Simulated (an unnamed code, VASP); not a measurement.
# LiHClF in two plane-wave programs

Wanted: the spread between two codes on one cell, functional and k mesh. The cell is taken from a series of runs on this material, whose earlier steps may have relaxed, scaled, displaced or heated it; both programs get it as it stands.

Main program and level: unnamed code; plane waves, with VASP 6.6.1 beside it; PBE.

The structure was built from a prototype and need not be the compound's stable phase.

### 1. The starting structure

It takes space group R3m (No. 160, trigonal). Conventional cell: a = 3.707 Å, b = 3.707 Å, c = 15.730 Å, α = 90.00°, β = 90.00°, γ = 120.00°. Nearest to Cl lie 1 H at 1.83 Å and 3 Li at 2.39 Å. Nearest to F lie 1 H at 1.00 Å. Li has 3 Cl at 2.39 Å nearest. H has 1 F at 1.00 Å nearest. As first built, before any earlier steps moved the atoms or strained the cell (in the runner's words): half of the F replaced by Cl in the R-3m structure of LiHF2. Farther neighbours and most contacts between anions are not listed.

Structure file:

```cif
data_structure
_symmetry_space_group_name_H-M 'P 1'
_symmetry_Int_Tables_number 1
_cell_length_a 5.6632
_cell_length_b 5.6632
_cell_length_c 5.6632
_cell_angle_alpha 38.207
_cell_angle_beta 38.207
_cell_angle_gamma 38.207
_cell_volume 62.40
loop_
_atom_site_label
_atom_site_type_symbol
_atom_site_fract_x
_atom_site_fract_y
_atom_site_fract_z
_atom_site_occupancy
Cl1 Cl 0.59867 0.59867 0.59867 1
F2 F 0.41878 0.41878 0.41878 1
Li3 Li 0.00034 0.00034 0.00034 1
H4 H 0.48221 0.48221 0.48221 1
```

### 2. The unnamed code: dielectric response, PBE

The unnamed code runs on its default PAW (the set named soft_2) files.

The response to a field tests empty states and converges slowly with the mesh.

File input.yaml:

```yaml
crystal:
  lattice:
    - [1.8534545031, 1.0700924563, 5.2432479221]
    - [-1.8534545031, 1.0700924563, 5.2432479221]
    - [0.0, -2.1401849126, 5.2432479221]
  atoms:
    - { symbol: Cl, position: [0.5986717531, 0.5986717531, 0.5986717531] }
    - { symbol: F, position: [0.4187756475, 0.4187756475, 0.4187756475] }
    - { symbol: Li, position: [0.0003413553, 0.0003413553, 0.0003413553] }
    - { symbol: H, position: [0.4822112441, 0.4822112441, 0.4822112441] }
kpoints:
  mp_grid: { grid: [7, 7, 7] }
scf:
  occupations: { method: fixed }
hamiltonian:
  xc: pbe
  pseudopotentials: { kind: paw }
dielectric: {}
```

Launch:

```
$ dft run input.yaml --threads 2 --pin off --max-ram 5120MiB --backend cpu --events-out ev --progress --plain --runs-dir out
```

Numbers of over 12 decimals in the logs are rounded to 6 here.

What it wrote:

```text
Engine: dft, aarch64-unknown-linux-gnu
Pseudopotentials: kind: paw
Pseudopotential: Cl, paw, valence charge 7, recommended cutoff 420 eV (normal), Cl.paw
Pseudopotential: F, paw, valence charge 7, recommended cutoff 420 eV (normal), F.paw
Pseudopotential: Li, paw, valence charge 3, recommended cutoff 420 eV (normal), Li.paw
Pseudopotential: H, paw, valence charge 1, recommended cutoff 420 eV (normal), H.paw
Functional definition: PBE
  parameter kappa = 0.804
  parameter beta = 0.066725
  exchange = pbe_x(kappa = kappa, mu = beta*pi^2/3)
  correlation = pbe_c(beta = beta)
Crystal: 4 atoms, lattice volume = 62.396 Å³
Basis set: ecut = 420 eV, 1223 PW (Γ), exchange–correlation on 80×80×80 points (8 copies of the dense FFT grid, shifted against one another)
Bands: 13, of which v1, the nominal top of the filled ones, is band 9 counted from 1 (8 counted from 0)
Symmetry: 6 space group operations
k-points: 100 of 343 (irreducible under 2 space group operations, time reversal used)
Non-local potential: Cl, projectors of the file, l = 0: 2, l = 1: 2, l = 2: 2
Non-local potential: F, projectors of the file, l = 0: 2, l = 1: 2, l = 2: 1
Non-local potential: Li, projectors of the file, l = 0: 3, l = 1: 2, l = 2: 1
Non-local potential: H, projectors of the file, l = 0: 2, l = 1: 1
PAW form: soft (Blöchl's): semilocal exchange-correlation on the pseudo side does not see the compensation charge
PAW one-centre angular grid: Cl, 110 points (default); XC on 64 Gauss nodes
PAW one-centre angular grid: F, 110 points (default); XC on 64 Gauss nodes
PAW one-centre angular grid: Li, 110 points (default); XC on 64 Gauss nodes
PAW one-centre angular grid: H, 110 points (default); XC on 64 Gauss nodes
Initial density: superposition of atomic densities (neutral atoms: chi_scale 0, normalization atom), corrected by the library's trained network
Initial wavefunctions: pseudopotential atomic-orbital guess
Functional: x = pbe(κ = 0.804, μ = 0.219515), c = pbe(β = 0.066725)
SCF iter   1: F=—  HF=-2112.422323 eV  |F-HF|=—  |Δ(HF+E_count)|=         —  Δρ=1.87e-3  dr2=1.41e-3  ethr=1.77e-3  ⟨swp⟩=4.7  Hψ=6933  notcnv=0  defer=200
preconditioner: auto → none  [insulator: Δε(μ)=5.247 eV  Ē_g=13.418 eV  n_scr=14 (ndim 8)  ℏωp=17.6 eV  f_vac=0.160  ε∞_Penn≈2.7]
SCF iter   2: F=—  HF=-2112.421401 eV  |F-HF|=—  |Δ(HF+E_count)|=   9.22e-4  Δρ=9.21e-4  dr2=2.17e-4  ethr=7.81e-6  ⟨swp⟩=2.9  Hψ=3067  notcnv=0  defer=200
SCF iter   3: F=—  HF=-2112.421308 eV  |F-HF|=—  |Δ(HF+E_count)|=   9.25e-5  Δρ=3.79e-4  dr2=4.43e-5  ethr=1.20e-6  ⟨swp⟩=2.0  Hψ=2300  notcnv=0  defer=200
SCF iter   4: F=—  HF=-2112.421305 eV  |F-HF|=—  |Δ(HF+E_count)|=   3.49e-6  Δρ=1.15e-4  dr2=4.23e-6  ethr=2.46e-7  ⟨swp⟩=2.0  Hψ=2242  notcnv=0  defer=154
SCF iter   5: F=—  HF=-2112.421306 eV  |F-HF|=—  |Δ(HF+E_count)|=   1.56e-6  Δρ=2.88e-5  dr2=1.75e-7  ethr=2.35e-8  ⟨swp⟩=2.1  Hψ=1879  notcnv=0
SCF iter   6: F=—  HF=-2112.421307 eV  |F-HF|=—  |Δ(HF+E_count)|=   6.51e-7  Δρ=4.62e-6  dr2=1.26e-8  ethr=9.75e-10  ⟨swp⟩=2.0  Hψ=1924  notcnv=0
SCF iter   7: F=—  HF=-2112.421307 eV  |F-HF|=—  |Δ(HF+E_count)|=   2.54e-9  Δρ=1.15e-6  dr2=4.34e-10  ethr=7.01e-11  ⟨swp⟩=2.4  Hψ=1879  notcnv=0
SCF iter   8: F=-2112.421307 eV  HF=-2112.421307 eV  |F-HF|=3.14e-11  |Δ(HF+E_count)|=  2.68e-10  Δρ=3.14e-7  dr2=2.87e-11  ethr=1.00e-12  ⟨swp⟩=4.0  Hψ=4550  notcnv=0
SCF 1 converged in 8 iterations: F = -2112.421307 eV  dr2 = 2.87e-11
  greatest PAW one-centre occupation: 1.000 electrons in one spin orbital (limit 2), on the Li atom at site 2 (counted from 0), in its partial waves of l = 0
NSCF: frozen V_eff on 10 k-points
DFPT response loops at Γ: preconditioner auto → none (the input reference at scf.mixing.eps_inf says where Resta's filter doesn't serve); β = 0.50; Broyden in place of MSR1
SCF converged after 8 iterations
Free energy (F): -2112.421307 eV
Harris-Foulkes:  -2112.421307 eV  (|F-HF|=3.14e-11)
Internal energy: -2112.421307 eV  (E = F + TS)
E sigma→0 (E₀):  -2112.421307 eV
Fermi energy:    -0.600712 eV
--- Per-component energies (eV) ---
  E_band       = -201.218377
  E_kinetic    = 402.385250
  E_local      = -1182.219313  (includes V_loc(G=0)·N_el)
  E_nonlocal   = 70.161553
  E_hartree    = 417.247221
  E_xc         = -206.538156
  E_vxc        = -249.555156  (∫ρ·V_xc dr)
  E_paw        = -881.516901  (= ΣΔE_a)
  E_vpaw       = -76.486351  (= ΣTr[D̂ρ^β])
  E_aug_tail   = 0.001154  (compensation charges beyond the density's cutoff)
  E_ewald      = -731.942115
  E_smearing   = -0.000000  (= −TS)
  E_closure    = 0.000000  (closes the sum)
  Σ components = -2112.421307   (vs F -2112.421307, Δ=0.00e0)
--- Band table (eV; the first three rows and the last of 100) ---
  k-point 0: bands = [... 5 lower, -3.5756, -1.5623, -0.6227, -0.6227, 4.6166, 7.6737, 10.3465, 10.3465]
  k-point 1: bands = [... 5 lower, -3.5958, -1.5767, -1.0210, -0.7214, 5.0140, 8.2011, 10.1309, 10.6894]
  k-point 2: bands = [... 5 lower, -3.6411, -1.8505, -1.5064, -0.9298, 5.9135, 8.7383, 9.5489, 10.2692]
  k-point 99: bands = [... 5 lower, -3.6085, -2.2616, -1.0107, -0.6948, 6.3330, 7.9653, 8.9721, 10.0319]
--- Dielectric response (ions clamped): 2 representative field directions + reference, on 100 of 343 k-points (Σ response iterations 15) ---
  k mesh reduced under 2 symmetry operations, with k and −k counted as one. Each operation leaves every solved perturbation unchanged. A smaller set is not considered because the run solves the response to a homogeneous field
  ε∞ (high-frequency dielectric tensor):
        2.114196     0.000000     0.000000
        0.000000     2.114196     0.000000
        0.000000     0.000000     2.348740
  Born effective charges Z* (e; rows j = field, columns β = displacement):
    site 0:
        -0.85978    0.00000    0.00000
         0.00000   -0.85978   -0.00000
         0.00000   -0.00000   -1.20115
    site 1:
        -0.53601    0.00000    0.00000
         0.00000   -0.53601   -0.00000
         0.00000   -0.00000   -1.78571
    site 2:
         1.13487   -0.00000    0.00000
         0.00000    1.13487    0.00000
         0.00000    0.00000    0.99710
    site 3:
         0.26091    0.00000    0.00000
         0.00000    0.26091    0.00000
         0.00000    0.00000    1.98976
  Z* charge neutrality: 2.805e-5 e pre-enforcement
  k-mesh period / interband length: 25.9 Å / 1.11 Å = 23.27 at k = (0.0000, 0.0000, 0.0000), direct gap 5.239 eV — 14 or more, which is no proof of convergence
```

The job ended after 20 s (2 threads of Arm Neoverse V2, shared host; peak memory 0.56 GiB).

[end of part 1 of 2]

[Lines on the potential files, build, host, timing and source positions are cut from VASP's logs without a mark.]

[Logs are printed without paths, hosts, clocks, repeated set-up lines and the standing remarks that a program may print on its own settings, such as how far it seeks lower states.]

[Hosts, paths, dates, database ids (printed as entryN), source tags and the programs' standing remarks are cut or masked in the printed files.]

[VASP runs that did not converge can be left out without a line of their own.]
